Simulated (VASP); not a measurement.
Set up this calculation in VASP 6.6.1, as the native input.

```
Task                   : single point
Functional             : PBE
Potentials or basis    : VASP PAW PBE potentials, release 64 (Th, Te)
Cutoff                 : 520 eV
k mesh                 : 11 × 11 × 11
Occupations            : fermi-dirac, width 0.05 eV
Spin                   : no spin polarisation
Dipole correction      : no
Further INCAR settings : ALGO = Normal; EDIFF = 1e-06; NBANDS = 16
```

The structure of ThTe lies in POSCAR:

```
ThTe
1.0
    3.8270000000      0.0000000000      0.0000000000
    0.0000000000      3.8270000000      0.0000000000
    0.0000000000      0.0000000000      3.8270000000
Th Te
1 1
Direct
    0.0000000000      0.0000000000      0.0000000000
    0.5000000000      0.5000000000      0.5000000000
```

The input as run:

INCAR

```
SYSTEM = ThTe
PREC = Accurate ; ENCUT = 520
EDIFF = 1E-6 ; ISMEAR = -1
SIGMA = 0.05 ; LREAL = .False.
LASPH = .True. ; NELM = 100
ALGO = Normal ; ISIF = 2
LWAVE = .False. ; LCHARG = .True.
GGA = PE ; LELF = .True.
LVHAR = .True. ; NBANDS = 16
```

KPOINTS

```
regular mesh
0
Gamma
  11 11 11
  0 0 0
```

Potentials or basis: VASP PAW PBE potentials, release 64 (Th, Te).

Launch:

```bash
$ cat potpaw_PBE.64/Th/POTCAR potpaw_PBE.64/Te/POTCAR > POTCAR
$ mpirun -np 1 vasp_std > vasp.out
```

It gave:

| Property | Result |
| --- | --- |
| Pressure | 1.9 GPa |
| Band gap on the k mesh | none (metal or under the smearing width) |

Caveat: spin-orbit coupling is left out, which moves the levels of the heavy elements.

Wall time 28 s on 1 thread of Intel(R) Xeon(R) Platinum 8488C (Sapphire Rapids), on a shared host, peak memory 0.21 GiB.
